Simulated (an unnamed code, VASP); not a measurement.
**Cross-check of PtS2 between VASP and the unnamed code**

Wanted: the spread between two codes on one cell, functional and k mesh. The cell is taken from a series of VASP runs on this material, whose earlier steps may have relaxed, scaled or displaced it; both programs get it as it stands.

Calculated with the unnamed code; plane waves, with VASP 6.6.1 beside it; single point at PBE with D3(BJ), band structure at PBE with D3(BJ) and electric field gradients at PBE with D3(BJ).

## 1. The structure

The structure is trigonal, space group P-3m1 (No. 164). Conventional cell: a = 3.576 Å, b = 3.576 Å, c = 4.712 Å, α = 90.00°, β = 90.00°, γ = 120.00°. Pt has 6 S at 2.39 Å nearest. S has 3 Pt at 2.39 Å nearest. Farther neighbours and most contacts between anions are not listed.

## 2. The unnamed code: single point, PBE with D3(BJ)

The unnamed code runs on its default PAW (the set named soft_2) files.

A single point gives forces, pressure and levels at one fixed geometry, so differences don't come from the geometry; what else differs is listed under the comparison.

input.yaml reads:

```yaml
crystal:
  lattice:
    - [3.5760728491, 0.0, 0.0]
    - [-1.7880364246, 3.0969699332, 0.0]
    - [0.0, 0.0, 4.7122623833]
  atoms:
    - { symbol: Pt, position: [0.0, 0.0, 0.0] }
    - { symbol: S, position: [0.3333333333, 0.6666666667, 0.2560399136] }
    - { symbol: S, position: [0.6666666667, 0.3333333333, 0.7439600864] }
hamiltonian:
  xc: pbe
  pseudopotentials: { kind: paw }
  dispersion: d3bj
kpoints:
  mp_grid: { grid: [6, 6, 4] }
scf:
  occupations: { method: gaussian, width: 0.05 }
  n_extra_bands: 4
output:
  forces: true
  stress: true
  eigenvalues: true
```

Started as:

```console
$ dft run input.yaml --threads 2 --pin off --max-ram 4608MiB --backend cpu --events-out ev --progress --plain --runs-dir out
```

Numbers of over 12 decimals in the logs are rounded to 6 here.

What it wrote:

```text
scf.n_extra_bands = 4 over 15 filled bands (N_el = 30.0): the run solves 19 bands
Engine: dft, aarch64-unknown-linux-gnu
Pseudopotentials: kind: paw
Pseudopotential: Pt, paw, valence charge 18, recommended cutoff 420 eV (normal), Pt.paw
Pseudopotential: S, paw, valence charge 6, recommended cutoff 420 eV (normal), S.paw
Functional definition: PBE
  parameter kappa = 0.804
  parameter beta = 0.066725
  exchange = pbe_x(kappa = kappa, mu = beta*pi^2/3)
  correlation = pbe_c(beta = beta)
Crystal: 3 atoms, lattice volume = 52.188 Å³
Basis set: ecut = 420 eV, 993 PW (Γ), exchange–correlation on 48×48×64 points (8 copies of the dense FFT grid, shifted against one another)
Bands: 19, of which v1, the nominal top of the filled ones, is band 15 counted from 1 (14 counted from 0)
Symmetry: 12 space group operations
Space group: P-3m1 (ITA 164), of the structure as read, at distance tolerance 3.7e-5 Å
k-points: 24 of 144
Non-local potential: Pt, projectors of the file, l = 0: 3, l = 1: 2, l = 2: 2, l = 3: 1
Non-local potential: S, projectors of the file, l = 0: 2, l = 1: 2, l = 2: 2
PAW form: soft (Blöchl's): semilocal exchange-correlation on the pseudo side does not see the compensation charge
PAW one-centre angular grid: Pt, 590 points (default); XC on 64 Gauss nodes
PAW one-centre angular grid: S, 110 points (default); XC on 64 Gauss nodes
Initial density: superposition of atomic densities (neutral atoms: chi_scale 0, normalization atom), corrected by the library's trained network
Initial wavefunctions: pseudopotential atomic-orbital guess
Functional: x = pbe(κ = 0.804, μ = 0.219515), c = pbe(β = 0.066725)
SCF iter   1: F=—  HF=-14329.459209 eV  |F-HF|=—  |Δ(HF+E_count)|=         —  Δρ=3.77e-3  dr2=3.94e-3  ethr=1.77e-3  ⟨swp⟩=5.5  Hψ=2264  notcnv=0
preconditioner: auto → Resta (q_TF=auto, 2.488 Å⁻¹)  ε∞=7.2  [insulator: Δε(μ)=0.178 eV  Ē_g=9.671 eV  σ=0.050 eV  W_gap=0.98  n_scr=20 (ndim 8)  ℏωp=24.1 eV  f_vac=0.005  D(μ)=0.03/eV (n_scr^D=0)  ε∞_Penn≈7.2]
SCF iter   2: F=—  HF=-14329.459593 eV  |F-HF|=—  |Δ(HF+E_count)|=   3.83e-4  Δρ=1.86e-3  dr2=1.02e-3  ethr=1.31e-5  ⟨swp⟩=2.1  Hψ=741  notcnv=0
SCF iter   3: F=—  HF=-14329.459779 eV  |F-HF|=—  |Δ(HF+E_count)|=   1.86e-4  Δρ=2.40e-4  dr2=2.28e-5  ethr=3.41e-6  ⟨swp⟩=2.3  Hψ=698  notcnv=0
SCF iter   4: F=—  HF=-14329.459788 eV  |F-HF|=—  |Δ(HF+E_count)|=   9.22e-6  Δρ=6.85e-5  dr2=2.46e-6  ethr=7.60e-8  ⟨swp⟩=2.2  Hψ=679  notcnv=0
SCF iter   5: F=—  HF=-14329.459790 eV  |F-HF|=—  |Δ(HF+E_count)|=   1.57e-6  Δρ=1.53e-5  dr2=1.67e-7  ethr=8.21e-9  ⟨swp⟩=2.0  Hψ=687  notcnv=0
SCF iter   6: F=-14329.459790 eV  HF=-14329.459790 eV  |F-HF|=1.04e-8  |Δ(HF+E_count)|=   1.57e-7  Δρ=3.82e-6  dr2=7.60e-9  ethr=3.33e-10  ⟨swp⟩=5.0  Hψ=1846  notcnv=0
SCF 1 converged in 6 iterations: F = -14329.459790 eV  dr2 = 7.60e-9
  greatest PAW one-centre occupation: 1.000 electrons in one spin orbital (limit 2), on the Pt atom at site 0 (counted from 0), in its partial waves of l = 0
SCF converged after 6 iterations
Free energy (F): -14329.459790 eV
Harris-Foulkes:  -14329.459790 eV  (|F-HF|=1.04e-8)
Internal energy: -14329.459695 eV  (E = F + TS)
E sigma→0 (E₀):  -14329.459742 eV
Entropy (-TS):   -0.000095 eV (-0.032 meV/atom)
Fermi energy:    12.367378 eV
--- Per-component energies (eV) ---
  E_band       = -291.176184
  E_kinetic    = 851.265499
  E_local      = -2817.805547  (includes V_loc(G=0)·N_el)
  E_nonlocal   = 255.392869
  E_hartree    = 1098.130743
  E_xc         = -456.530488
  E_vxc        = -478.538071  (∫ρ·V_xc dr)
  E_paw        = -10653.921026  (= ΣΔE_a)
  E_vpaw       = -297.751156  (= ΣTr[D̂ρ^β])
  E_aug_tail   = 0.000189  (compensation charges beyond the density's cutoff)
  E_ewald      = -2604.647589
  E_disp       = -1.344344  (pairwise vdW)
  E_smearing   = -0.000095  (= −TS)
  E_closure    = -0.000000  (closes the sum)
  Σ components = -14329.459790   (vs F -14329.459790, Δ=0.00e0)
--- Forces (eV/Å), atoms counted from 1 ---
  atom   1  Pt     0.00000000    -0.00000000     0.00000000
  atom   2  S     -0.00000000    -0.00000000     0.03552086
  atom   3  S      0.00000000     0.00000000    -0.03552086
  max |Σ_I F_I| component: 9.25e-18 eV/Å
--- Stress (GPa, compression-positive) ---
        0.565259      -0.000000      -0.000000
       -0.000000       0.565259      -0.000000
       -0.000000      -0.000000       0.369185
  P = ⅓ Tr σ = 0.4999 GPa (4.999 kbar)
--- Band table (eV; the first three rows and the last of 24) ---
  k-point 0: bands = [... 11 lower, 9.8333, 10.7223, 10.7223, 12.3048, 13.5626, 13.5626, 15.9954, 17.3322]
  k-point 1: bands = [... 11 lower, 9.6414, 10.4645, 10.4645, 11.4269, 14.0511, 14.0511, 16.6071, 18.2905]
  k-point 2: bands = [... 11 lower, 9.0443, 10.2402, 10.2402, 10.8070, 14.5706, 14.5706, 17.5516, 19.0895]
  k-point 23: bands = [... 11 lower, 7.7421, 8.4970, 9.7779, 9.7779, 14.2683, 14.2683, 18.9870, 19.7674]
```

Wall time 1.4 s (2 threads of Arm Neoverse N1, shared host); peak memory 0.29 GiB; 2.3 s of CPU time.

The run ends at a pressure of 0.50 GPa, with forces up to 0.036 eV/Å.

## 3. VASP: single point, PBE with D3(BJ)

The same cell, functional, mesh and smearing now go to VASP, with its own data sets and cutoff.

Lines of VASP's logs that name or quote its potential files are left out.

INCAR reads:

```
SYSTEM = PtS2
PREC = Accurate
ENCUT = 400
EDIFF = 1E-06
NELM = 100
ISMEAR = 0
SIGMA = 0.05
LREAL = .FALSE.
ALGO = Normal
GGA = PE
IVDW = 12
NBANDS = 17
LASPH = .TRUE.
LORBIT = 11
LWAVE = .FALSE.
LCHARG = .TRUE.
ISIF = 2
LELF = .TRUE.
LVHAR = .TRUE.
```

POSCAR reads:

```
PtS2
1.0
    3.5760728491      0.0000000000      0.0000000000
   -1.7880364246      3.0969699332      0.0000000000
    0.0000000000      0.0000000000      4.7122623833
Pt S
1 2
Direct
    0.0000000000      0.0000000000      0.0000000000
    0.3333333333      0.6666666667      0.2560399136
    0.6666666667      0.3333333333      0.7439600864
```

KPOINTS reads:

```
Automatic mesh
0
Gamma
6 6 4
0 0 0
```

Potentials, in the order of the species: Pt and S (PBE family, release 64).

Started as:

```console
$ mpirun -np 2 vasp_std
```

What it wrote:

```text
[banner, memory and clock lines left out]
running    2 mpi-ranks, on    1 nodes
 distrk:  each k-point on    2 cores,    1 groups
 distr:  one band on    1 cores,    2 groups

 POSCAR found type information on POSCAR PtS
 POSCAR found :  2 types and       3 ions
 LDA part: xc-table for (Slater+PW92), standard interpolation
|                                                                             |
|           W    W    AA    RRRRR   N    N  II  N    N   GGGG   !!!           |
|           W    W   A  A   R    R  NN   N  II  NN   N  G    G  !!!           |
|           W    W  A    A  R    R  N N  N  II  N N  N  G       !!!           |
|           W WW W  AAAAAA  RRRRR   N  N N  II  N  N N  G  GGG   !            |
|           WW  WW  A    A  R   R   N   NN  II  N   NN  G    G                |
|           W    W  A    A  R    R  N    N  II  N    N   GGGG   !!!           |
|                                                                             |
|     The number of bands has been changed from the values supplied in        |
|     The orbitals not found in the WAVECAR file will be initialized with     |
|     random numbers, which is usually adequate. For correlated               |
|     calculations, however, you should redo the groundstate calculation.     |
|     I found NBANDS = 17. Now, NBANDS = 18.                                  |
|                                                                             |

 POSCAR, INCAR and KPOINTS ok, starting setup
 FFT: planning ... GRIDC
 FFT: planning ... GRID_SOFT
 FFT: planning ... GRID
 WAVECAR not read
 entering main loop
       N       E                     dE             d eps       ncg     rms          rms(c)
DAV:   1     0.929204496304E+02    0.92920E+02   -0.89218E+03   896   0.879E+02
DAV:   2    -0.124964997049E+02   -0.10542E+03   -0.10209E+03  1086   0.201E+02
DAV:   3    -0.165871201192E+02   -0.40906E+01   -0.40657E+01  1034   0.402E+01
DAV:   4    -0.166268212123E+02   -0.39701E-01   -0.39685E-01  1170   0.444E+00
DAV:   5    -0.166273741507E+02   -0.55294E-03   -0.55291E-03  1092   0.493E-01    0.181E+01
DAV:   6    -0.155955941236E+02    0.10318E+01   -0.62730E+00   894   0.238E+01    0.125E+01
DAV:   7    -0.153371812057E+02    0.25841E+00   -0.12289E+00   896   0.108E+01    0.591E+00
DAV:   8    -0.153212175738E+02    0.15964E-01   -0.61424E-02   956   0.173E+00    0.129E+00
DAV:   9    -0.153185222508E+02    0.26953E-02   -0.77555E-03  1012   0.878E-01    0.209E-01
DAV:  10    -0.153186887168E+02   -0.16647E-03   -0.11688E-03  1056   0.217E-01    0.878E-02
DAV:  11    -0.153187323534E+02   -0.43637E-04   -0.49544E-05  1004   0.565E-02    0.427E-02
DAV:  12    -0.153187356483E+02   -0.32949E-05   -0.88871E-06  1072   0.254E-02    0.810E-03
DAV:  13    -0.153187367274E+02   -0.10791E-05   -0.83390E-07   814   0.663E-03    0.374E-03
DAV:  14    -0.153187368914E+02   -0.16397E-06   -0.21280E-07   556   0.330E-03
   1 F= -.16662778E+02 E0= -.16662743E+02  d E =-.689447E-04
```

From OUTCAR (step 3):

```text
ion  position               nearest neighbor table
   1  0.000  0.000  0.000-   2 2.39   3 2.39   3 2.39   2 2.39   3 2.39   2 2.39
   2  0.333  0.667  0.256-   1 2.39   1 2.39   1 2.39
   3  0.667  0.333  0.744-   1 2.39   1 2.39   1 2.39

  LATTYP: Found a hexagonal cell.
 ALAT       =     3.5760728491
 C/A-ratio  =     1.3177199073

 Subroutine GETGRP returns: Found 12 space group operations
 (whereof 12 operations were pure point group operations)

The static configuration has the point symmetry D_3d.

 Found     24 irreducible k-points:

   k-points           NKPTS =     24   k-points in BZ     NKDIM =     24   number of bands    NBANDS=     18

   dimension x,y,z NGX =    24 NGY =   24 NGZ =   32
   dimension x,y,z NGXF=    48 NGYF=   48 NGZF=   64

   ENCUT  =  400.0 eV  29.40 Ry    5.42 a.u.   5.83  5.83  7.68*2*pi/ulx,y,z

   NELECT =      22.0000    total number of electrons

 k-points in reciprocal lattice and weights: Automatic mesh
   0.00000000  0.00000000  0.00000000       0.007
   0.16666667 -0.00000000  0.00000000       0.042
   0.33333333  0.00000000  0.00000000       0.042
   0.50000000  0.00000000  0.00000000       0.021
   0.16666667  0.16666667  0.00000000       0.042
   0.33333333  0.16666667  0.00000000       0.083
   0.33333333  0.33333333  0.00000000       0.014
   0.00000000  0.00000000  0.25000000       0.014
   0.16666667 -0.00000000  0.25000000       0.042
[...]
0.33333333  0.16666667  0.50000000       0.083
   0.33333333  0.33333333  0.50000000       0.014

 average (electrostatic) potential at core
       1 -67.6854       2 -84.8115       3 -84.8115

 E-fermi :   7.9211

 k-point     1 :       0.0000    0.0000    0.0000
  band No.  band energies     occupation
    ...
      7       3.6235      2.00000
      8       5.3828      2.00000
      9       6.2812      2.00000
     10       6.2812      2.00000
     11       7.8527      1.94708
     12       9.1118      0.00000
     13       9.1118      0.00000
     14      11.5761      0.00000
     15      12.9026      0.00000
     16      15.2857      0.00000
    ...

 k-point     2 :       0.1667   -0.0000    0.0000
  band No.  band energies     occupation
    ...
      7       3.4012      2.00000
      8       4.6405      2.00000
      9       5.9643      2.00000
     10       6.0916      2.00000
     11       7.0501      2.00000
     12       9.1322      0.00000
     13       9.2320      0.00000
     14      12.9242      0.00000
     15      13.8830      0.00000
     16      15.1025      0.00000
    ...

 k-point     3 :       0.3333    0.0000    0.0000
  band No.  band energies     occupation
    ...
      7       3.3214      2.00000
      8       4.0455      2.00000
      9       5.2342      2.00000
     10       5.2710      2.00000
     11       5.7617      2.00000
     12       8.9821      0.00000
     13       9.7997      0.00000
     14      12.9157      0.00000
     15      14.8096      0.00000
     16      15.8034      0.00000
    ...

 Edisp (eV)   -1.34404

  Total       0.01168     0.01168     0.02497    -0.00000     0.00000     0.00000
  in kB       0.35867     0.35867     0.76647    -0.00000     0.00000     0.00000
  external pressure =        0.49 kB  Pullay stress =        0.00 kB

  energy-cutoff  :      400.00
  volume of cell :       52.19
      direct lattice vectors                 reciprocal lattice vectors
     3.576072849  0.000000000  0.000000000     0.279636362  0.161448129  0.000000000
    -1.788036425  3.096969933  0.000000000     0.000000000  0.322896257  0.000000000
     0.000000000  0.000000000  4.712262383     0.000000000  0.000000000  0.212212292

 POSITION                                       TOTAL-FORCE (eV/Angst)
 -----------------------------------------------------------------------------------
      0.00000      0.00000      0.00000         0.000000     -0.000000      0.000000
     -0.00000      2.06465      1.20653        -0.000000      0.000000     -0.004745
      1.78804      1.03232      3.50574         0.000000     -0.000000      0.004745
 -----------------------------------------------------------------------------------
    total drift:                                0.000000     -0.000000      0.000000

  FREE ENERGIE OF THE ION-ELECTRON SYSTEM (eV)
  ---------------------------------------------------
  free  energy   TOTEN  =       -16.6627778010 eV

  energy  without entropy=      -16.6627088563  energy(sigma->0) =      -16.66274333

 total charge
# of ion       s       p       d       tot
------------------------------------------
    1        0.696   0.779   7.982   9.457
    2        1.366   2.265   0.000   3.631
    3        1.366   2.265   0.000   3.631
--------------------------------------------------
tot          3.429   5.309   7.982  16.719

[... 3 further parts left out ...]
```

The run ends at a pressure of 0.05 GPa, with forces up to 0.0047 eV/Å.

## 4. Comparison

Known differences besides the potentials themselves: the data sets hold 30 valence electrons in the unnamed code (default PAW (the set named soft_2) files) and 22 in VASP; the cutoff is 420 eV in the unnamed code and 400 eV in VASP. Total energies have different zeros and are not compared.

Compared:

| quantity | unnamed code | VASP | difference |
| --- | --- | --- | --- |
| pressure (GPa) | 0.50 | 0.05 | +0.45 |
| gap on the k mesh (eV) | 0.151 | 0.162 | -0.010 |

At this near-relaxed geometry the largest component of a force difference is 40 meV/Å. A gap on the mesh is an upper bound, since the band edges may lie between its points; neither run holds spin-orbit coupling, which can move the band edges of a compound of Pt.

## 5. What the set-up changes

Further runs change the set-up of one program: the unnamed code's method, potentials or start, or VASP's data sets, cutoff or form of LDA. The table gives the unnamed code less VASP for each quantity, since a change that brings one quantity closer may part another.

| run | r.m.s. force difference (meV/Å) | pressure (GPa) | gap on the k mesh (eV) |
| --- | --- | --- | --- |
| as above | 19 | 0.45 | -0.010 |
| unnamed code's all-electron LAPW method | 18 | 0.47 | -0.0025 |
| unnamed code's larger PAW set (cutoff 900 eV) | 20 | 0.50 | -0.0023 |
| norm-conserving potentials (cutoff 1143 eV) | 22 | 0.50 | -0.0088 |

Wall times of the further runs, in the table's order: the unnamed code 17 s, the unnamed code 7.9 s and the unnamed code 7.1 s, on 2 threads of Arm Neoverse N1, shared host.

## 6. VASP: band structure, PBE with D3(BJ)

Levels along a path test the potential and the projectors away from the mesh points.

INCAR reads:

```
SYSTEM = PtS2
PREC = Accurate
ENCUT = 400
EDIFF = 1E-06
NELM = 100
ISMEAR = 0
SIGMA = 0.05
LREAL = .FALSE.
ALGO = Normal
GGA = PE
IVDW = 12
NBANDS = 24
LASPH = .TRUE.
LORBIT = 11
LWAVE = .FALSE.
LCHARG = .FALSE.
KPAR = 2
```

POSCAR is that of step 3.

KPOINTS is that of step 3.

KPOINTS_OPT reads:

```
Line mode
16
Line-mode
Reciprocal
  0.00000000   0.00000000   0.00000000 GAMMA
  0.50000000   0.00000000   0.00000000 M

  0.50000000   0.00000000   0.00000000 M
  0.33333333   0.33333333   0.00000000 K

  0.33333333   0.33333333   0.00000000 K
  0.00000000   0.00000000   0.00000000 GAMMA

  0.00000000   0.00000000   0.00000000 GAMMA
  0.00000000   0.00000000   0.50000000 A

  0.00000000   0.00000000   0.50000000 A
  0.50000000   0.00000000   0.50000000 L

  0.50000000   0.00000000   0.50000000 L
  0.33333333   0.33333333   0.50000000 H

  0.33333333   0.33333333   0.50000000 H
  0.00000000   0.00000000   0.50000000 A

  0.50000000   0.00000000   0.50000000 L
  0.50000000   0.00000000   0.00000000 M

  0.33333333   0.33333333   0.00000000 K
  0.33333333   0.33333333   0.50000000 H
```

Started as:

```console
$ mpirun -np 2 vasp_std
```

What it wrote:

```text
[banner, memory and clock lines left out]
running    2 mpi-ranks, on    1 nodes
[...]
LDA part: xc-table for (Slater+PW92), standard interpolation
 POSCAR, INCAR and KPOINTS ok, starting setup
[...]
entering main loop
       N       E                     dE             d eps       ncg     rms          rms(c)
DAV:   1     0.847952984415E+02    0.84795E+02   -0.85671E+03  1208   0.660E+02
DAV:   2    -0.128909592809E+02   -0.97686E+02   -0.93043E+02  1448   0.163E+02
DAV:   3    -0.165972714422E+02   -0.37063E+01   -0.36889E+01  1424   0.307E+01
DAV:   4    -0.166269609808E+02   -0.29690E-01   -0.29687E-01  1392   0.318E+00
[...]
DAV:  11    -0.153187300574E+02   -0.37000E-04   -0.32931E-05  1400   0.378E-02    0.287E-02
DAV:  12    -0.153187359639E+02   -0.59066E-05   -0.71977E-06  1456   0.162E-02    0.693E-03
DAV:  13    -0.153187367581E+02   -0.79417E-06   -0.51724E-07  1200   0.445E-03
   1 F= -.16662778E+02 E0= -.16662743E+02  d E =-.690472E-04
 Start KPOINTS_OPT (optional k-point list driver)
k-point batch [1-24\144]
       N       E                     dE             ncg
DAV:   1     0.330584501175E+04   -0.73272E+04     1192
DAV:   2     0.969245451697E+03   -0.23366E+04     1456
DAV:   3     0.887932384021E+03   -0.81313E+02     1488
DAV:   4     0.887165193226E+03   -0.76719E+00     1352
DAV:   5     0.887151652002E+03   -0.13541E-01     1504
DAV:   6     0.887151331997E+03   -0.32001E-03     1384
DAV:   7     0.887151323498E+03   -0.84992E-05     1488
DAV:   8     0.887151323300E+03   -0.19820E-06      992
[...]
k-point batch [121-144\144]
       N       E                     dE             ncg
DAV:   1     0.325410818313E+04   -0.14215E+05     1184
DAV:   2     0.897186151133E+03   -0.23569E+04     1480
DAV:   3     0.814406738762E+03   -0.82779E+02     1472
DAV:   4     0.813595941126E+03   -0.81080E+00     1440
DAV:   5     0.813580811984E+03   -0.15129E-01     1496
DAV:   6     0.813580446997E+03   -0.36499E-03     1432
DAV:   7     0.813580437098E+03   -0.98991E-05     1480
DAV:   8     0.813580436861E+03   -0.23691E-06     1072
```

OUTCAR, selected parts (step 6):

```text
 Edisp (eV)   -1.34404

  Total       0.01519     0.01519     0.02786    -0.00000     0.00000     0.00000
  in kB       0.46646     0.46646     0.85538    -0.00000     0.00000     0.00000
  external pressure =        0.60 kB  Pullay stress =        0.00 kB

 POSITION                                       TOTAL-FORCE (eV/Angst)
 -----------------------------------------------------------------------------------
      0.00000      0.00000      0.00000         0.000000      0.000000      0.000000
     -0.00000      2.06465      1.20653         0.000000     -0.000000     -0.004823
      1.78804      1.03232      3.50574        -0.000000      0.000000      0.004823
 -----------------------------------------------------------------------------------
    total drift:                                0.000000     -0.000000      0.000000

  FREE ENERGIE OF THE ION-ELECTRON SYSTEM (eV)
  ---------------------------------------------------
  free  energy   TOTEN  =       -16.6627776678 eV

  energy  without entropy=      -16.6627086206  energy(sigma->0) =      -16.66274314

[... 1 part as in an earlier step ...]

[... 2 further parts left out ...]
[key lines of the parts left out:]
E-fermi :   7.9210
```

Spin-orbit coupling is off here; with elements this heavy it splits and shifts levels by tenths of an eV or more.

(Part 1 of 2 ends here.)

[Lines on the potential files, build, host, timing and source positions are cut from VASP's logs without a mark.]

[Logs are printed without paths, hosts, clocks, repeated set-up lines and the standing remarks that a program may print on its own settings, such as how far it seeks lower states.]

[Hosts, paths, dates, database ids (printed as entryN), source tags and the programs' standing remarks are cut or masked in the printed files.]
